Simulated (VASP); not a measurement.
# GdCu (Pm-3m) in VASP: single point with LDA

Aim: the single point of GdCu with LDA.

All numbers are computed with VASP 6.6.1; they aren't measurements. Logs are shortened: lines on timing, memory, paths and dates and some standing lists are left out, and cuts for length are marked.

### 1 The cell of the first run

Symmetry: Pm-3m, No. 221, cubic system. Conventional cell: a = 3.502 Å, b = 3.502 Å, c = 3.502 Å, α = 90.00°, β = 90.00°, γ = 90.00°. Within 4.0 Å of Gd (site symmetry m-3m) lie 8 Cu at 3.03 Å and 6 Gd at 3.50 Å. Cu (site symmetry m-3m) has 8 Gd at 3.03 Å and 6 Cu at 3.50 Å within 4.0 Å.

### 2 Single point, LDA, collinear spin, ferromagnetic start

INCAR

```
PREC = Accurate
ENCUT = 520
EDIFF = 1E-6
ISMEAR = -1
SIGMA = 0.05
LREAL = F
LASPH = T
NELM = 150
ALGO = Normal
ISIF = 2
LWAVE = F
LCHARG = T
ISPIN = 2
MAGMOM = 7 0
LORBIT = 11
LMAXMIX = 6
GGA = CA
LELF = T
LVHAR = T
NBANDS = 26
```

KPOINTS

```
regular mesh
0
Gamma
  10 10 10
```

POSCAR

```
GdCu
1.0
    3.5020000000      0.0000000000      0.0000000000
    0.0000000000      3.5020000000      0.0000000000
    0.0000000000      0.0000000000      3.5020000000
Gd Cu
1 1
Direct
    0.5000000000      0.5000000000      0.5000000000
    0.0000000000      0.0000000000      0.0000000000
```

Potentials or basis: VASP PAW PBE potentials, release 64 (Gd, Cu).

Launch:

```bash
cat potpaw_PBE.64/Gd/POTCAR potpaw_PBE.64/Cu/POTCAR > POTCAR
mpirun -np 1 vasp_std > vasp.out
```

OUTCAR:

```text
PREC = Accurate
   ENCUT = 520
   EDIFF = 1E-6
   ISMEAR = -1
   LREAL = F
   LASPH = T
   NELM = 150
   ISIF = 2
   ISPIN = 2
   LORBIT = 11
   GGA = CA

 ion  position               nearest neighbor table
   1  0.500  0.500  0.500-   2 3.03   2 3.03   2 3.03   2 3.03   2 3.03   2 3.03   2 3.03   2 3.03

   2  0.000  0.000  0.000-   1 3.03   1 3.03   1 3.03   1 3.03   1 3.03   1 3.03   1 3.03   1 3.03

  LATTYP: Found a simple cubic cell.
 ALAT       =     3.5020000000

  Lattice vectors:

 A1 = (   3.5020000000,   0.0000000000,   0.0000000000)
 A2 = (   0.0000000000,   3.5020000000,   0.0000000000)
 A3 = (   0.0000000000,   0.0000000000,   3.5020000000)

Analysis of symmetry for initial positions (statically):
=====================================================================
 Subroutine PRICEL returns:
 Original cell was already a primitive cell.

 Routine SETGRP: Setting up the symmetry group for a
 simple cubic supercell.

 Subroutine GETGRP returns: Found 48 space group operations
 (whereof 48 operations were pure point group operations)
 out of a pool of 48 trial point group operations.

The static configuration has the point symmetry O_h .

Analysis of symmetry for dynamics (positions and initial velocities):
=====================================================================
 Subroutine PRICEL returns:
 Original cell was already a primitive cell.

 Routine SETGRP: Setting up the symmetry group for a
 simple cubic supercell.

 Subroutine GETGRP returns: Found 48 space group operations
 (whereof 48 operations were pure point group operations)
 out of a pool of 48 trial point group operations.

The dynamic configuration has the point symmetry O_h .

Analysis of structural, dynamic, and magnetic symmetry:
=====================================================================
 Subroutine PRICEL returns:
 Original cell was already a primitive cell.

 Routine SETGRP: Setting up the symmetry group for a
 simple cubic supercell.

 Subroutine GETGRP returns: Found 48 space group operations
 (whereof 48 operations were pure point group operations)
 out of a pool of 48 trial point group operations.

The overall configuration has the point symmetry O_h .

 Subroutine INISYM returns: Found 48 space group operations
 (whereof 48 operations are pure point group operations),
 and found     1 'primitive' translations

----------------------------------------------------------------------------------------

                                     Primitive cell

  volume of cell :      42.9485

  direct lattice vectors                    reciprocal lattice vectors
     3.502000000  0.000000000  0.000000000     0.285551114  0.000000000  0.000000000
     0.000000000  3.502000000  0.000000000     0.000000000  0.285551114  0.000000000
     0.000000000  0.000000000  3.502000000     0.000000000  0.000000000  0.285551114

  length of vectors
     3.502000000  3.502000000  3.502000000     0.285551114  0.285551114  0.285551114

  position of ions in fractional coordinates (direct lattice)
     0.500000000  0.500000000  0.500000000
     0.000000000  0.000000000  0.000000000

  ion indices of the primitive-cell ions
   primitive index   ion index
                 1           1
                 2           2

----------------------------------------------------------------------------------------

 KPOINTS: regular mesh

Automatic generation of k-mesh.
 Grid dimensions read from file:
 generate k-points for:   10   10   10

 Generating k-lattice:

  Cartesian coordinates                     Fractional coordinates (reciprocal lattice)
     0.028555111  0.000000000  0.000000000     0.100000000  0.000000000  0.000000000
     0.000000000  0.028555111  0.000000000     0.000000000  0.100000000  0.000000000
     0.000000000  0.000000000  0.028555111     0.000000000  0.000000000  0.100000000

  Length of vectors
     0.028555111  0.028555111  0.028555111

  Shift w.r.t. Gamma in fractional coordinates (k-lattice)
     0.000000000  0.000000000  0.000000000

 Subroutine IBZKPT returns following result:
 ===========================================

 Found     56 irreducible k-points:

 Following reciprocal coordinates:
            Coordinates               Weight
  0.000000  0.000000  0.000000      1.000000
  0.100000  0.000000  0.000000      6.000000
  0.200000  0.000000  0.000000      6.000000
  0.300000  0.000000  0.000000      6.000000
  0.400000  0.000000  0.000000      6.000000
  0.500000  0.000000  0.000000      3.000000
[... 16 lines left out ...]
  0.200000  0.100000  0.100000     24.000000
  0.300000  0.100000  0.100000     24.000000
 [... further k-points ...]
   k-points           NKPTS =     56   k-points in BZ     NKDIM =     56   number of bands    NBANDS=     26
   number of dos      NEDOS =    301   number of ions     NIONS =      2
   total plane-waves  NPLWV =  21952
   dimension x,y,z NGX =    28 NGY =   28 NGZ =   28
   dimension x,y,z NGXF=    56 NGYF=   56 NGZF=   56
   ions per type =               1   1
   NGX,Y,Z   is equivalent  to a cutoff of  13.29, 13.29, 13.29 a.u.
   NGXF,Y,Z  is equivalent  to a cutoff of  26.58, 26.58, 26.58 a.u.
 SYSTEM =  unknown system
   PREC   = accura    normal or accurate (medium, high low for compatibility)
   ISTART =      0    job   : 0-new  1-cont  2-samecut
   ICHARG =      2    charge: 1-file 2-atom 10-const
   ISPIN  =      2    spin polarized calculation?
   LNONCOLLINEAR =      F non collinear calculations
   LSORBIT =      F    spin-orbit coupling
   LASPH  =      T    aspherical Exc in radial PAW
   ENCUT  =  520.0 eV  38.22 Ry    6.18 a.u.   6.51  6.51  6.51*2*pi/ulx,y,z
   NELM   =    150;   NELMIN=  2; NELMDL= -5     # of ELM steps
   EDIFF  = 0.1E-05   stopping-criterion for ELM
   LREAL  =      F    real-space projection
   EDIFFG = 0.1E-04   stopping-criterion for IOM
   NSW    =      0    number of steps for IOM
   IBRION =     -1    ionic relax: 0-MD 1-quasi-New 2-CG
   NFREE  =      0    steps in history (QN), initial steepest desc. (CG)
   ISIF   =      2    stress and relaxation
   ISYM   =      2    0-nonsym 1-usesym 2-fastsym
   POTIM  = 0.5000    time-step for ionic-motion
   TEBEG  =    0.0;   TEEND  =   0.0 temperature during run
   PSTRESS=    0.0 pullay stress
   NELECT =      29.0000    total number of electrons
   NUPDOWN=      -1.0000    fix difference up-down
   EMIN   =  10.00;   EMAX   =-10.00  energy-range for DOS
   EFERMI =   0.00;   METHOD = LEGACY
   ISMEAR =    -1;   SIGMA  =   0.05  broadening in eV -4-tet -1-fermi 0-gaus
   EFERMI_NEDOS =   21; number of points for ismear=-14 and -15
   IALGO  =     38    algorithm
   IMIX   =      4    mixing-type and parameters
     AMIX     =   0.40;   BMIX     =  1.00
     AMIX_MAG =   1.60;   BMIX_MAG =  1.00
  volume/ion in A,a.u.               =      21.47       144.92
  Fermi-wavevector in a.u.,A,eV,Ry     =   1.436232  2.714085 28.065597  2.062763
  Thomas-Fermi vector in A             =   2.555443
   LORBIT       =     11    0 simple, 1 ext, 2 COOP (PROOUT), +10 PAW based schemes
   GGA     = CA    functional components
   LHFCALC =     F    Hartree Fock is set to
   AEXX    =    0.0000 exact exchange contribution
   IVDW    =     0    specifies the selected vdW correction
   LEPSILON=     F    determine dielectric tensor
   LRPA    =     F    only Hartree local field effects (RPA)
 spin polarized calculation
  energy-cutoff  :      520.00
  volume of cell :       42.95
 maximum number of plane-waves:      1189
 NGX is ok and might be reduce to    28
   NGX = 13   NGY = 13   NGZ = 13

 number of electron      29.0000012 magnetization       7.0751862

 Free energy of the ion-electron system (eV)
  ---------------------------------------------------
  ext. energy  EPLUGINS =         0.00000000
  ---------------------------------------------------
  free energy    TOTEN  =       -16.71174242 eV

  energy without entropy =      -16.69530987  energy(sigma->0) =      -16.70352615

 E-fermi :   4.0908     XC(G=0): -11.2902

 val. band max:        4.0884998235   @ k =   0.3000   0.3000   0.3000
 cond. band min:       4.1046290783   @ k =   0.5000   0.4000   0.0000
 fundamental gap:      0.0161292548
 Fermi energy:         4.0908173560

 spin component 1

 k-point     1 :       0.0000    0.0000    0.0000
  band No.  band energies     occupation
      1     -40.5513      1.00000
      2     -17.9160      1.00000
      3     -17.9160      1.00000
      4     -17.9160      1.00000
      5      -2.3365      1.00000
      6      -0.1781      1.00000
[... 18 lines left out ...]
     25      10.3631      0.00000
     26      15.1463      0.00000
[... 644 lines left out ...]
      4     -17.9293      1.00000
      5      -0.6848      1.00000
      6      -0.2657      1.00000
[... 18 lines left out ...]
     25      13.6458      0.00000
     26      15.0826      0.00000

 [... further k-points ...]

 spin component 2

 k-point     1 :       0.0000    0.0000    0.0000
  band No.  band energies     occupation
      1     -37.7246      1.00000
      2     -15.8082      1.00000
      3     -15.8082      1.00000
      4     -15.8082      1.00000
      5      -2.0530      1.00000
      6       0.5685      1.00000
[... 18 lines left out ...]
     25      10.8105      0.00000
     26      15.6760      0.00000
[... 644 lines left out ...]
      4     -15.8239      1.00000
      5      -0.3405      1.00000
      6       0.8171      1.00000
[... 18 lines left out ...]
     25      14.3195      0.00000
     26      15.4469      0.00000

 [... further k-points ...]

------------------------ aborting loop because EDIFF is reached ----------------------------------------

  FORCE on cell =-STRESS in cart. coord.  units (eV):
  Direction    XX          YY          ZZ          XY          YZ          ZX
  --------------------------------------------------------------------------------------
  -------------------------------------------------------------------------------------
  Total       -1.5052551     -1.5052551     -1.5052551      0.0000000      0.0000000      0.0000000
  in kB      -56.1529106    -56.1529106    -56.1529106      0.0000000      0.0000000      0.0000000
  external PRESSURE =     -56.1529106 kB  Pullay stress =       0.0000000 kB

 VOLUME and BASIS-vectors are now :
 -----------------------------------------------------------------------------
  energy-cutoff  :      520.00
  volume of cell :       42.95
      direct lattice vectors                 reciprocal lattice vectors
     3.502000000  0.000000000  0.000000000     0.285551114  0.000000000  0.000000000
     0.000000000  3.502000000  0.000000000     0.000000000  0.285551114  0.000000000
     0.000000000  0.000000000  3.502000000     0.000000000  0.000000000  0.285551114

 POSITION                                       TOTAL-FORCE (eV/Angst)
 -----------------------------------------------------------------------------------
      1.75100      1.75100      1.75100         0.000000      0.000000      0.000000
      0.00000      0.00000      0.00000         0.000000      0.000000      0.000000
 -----------------------------------------------------------------------------------
    total drift:                                0.000000      0.000000      0.000000

  FREE ENERGIE OF THE ION-ELECTRON SYSTEM (eV)
  ---------------------------------------------------
  free  energy   TOTEN  =       -16.7117424195 eV

  energy  without entropy=      -16.6953098706  energy(sigma->0) =      -16.70352615

 total charge

# of ion       s       p       d       f       tot
--------------------------------------------------
    1        2.061   5.559   0.519   7.054  15.193
    2        0.555   0.274   9.131   0.000   9.960
--------------------------------------------------
tot          2.616   5.833   9.650   7.054  25.153

 magnetization (x)

# of ion       s       p       d       f       tot
--------------------------------------------------
    1        0.006  -0.051   0.087   6.732   6.774
    2       -0.011   0.014   0.009   0.000   0.012
--------------------------------------------------
tot         -0.005  -0.037   0.097   6.732   6.786
```

Wall time 4.9 min (1 thread of Intel Xeon 8259CL, shared host); peak memory 0.24 GiB.

What came out:

* Free energy: -16.7117 eV
* Pressure: -5.6 GPa
* Net moment: 7.08 μB per cell
* Site moments: Gd +6.77; Cu +0.01 μB
* Valence electrons inside the program's atomic spheres: Gd 15.19; Cu 9.96

Caveat: the cell stands under tension; the PAW data sets were made with another functional, which shifts forces and pressure a little; spin-orbit coupling is left out, which moves the levels of the heavy elements; semilocal functionals describe open f shells poorly, which spoils levels, moments and volumes. The state reached can hang on the start; a lower one may exist.
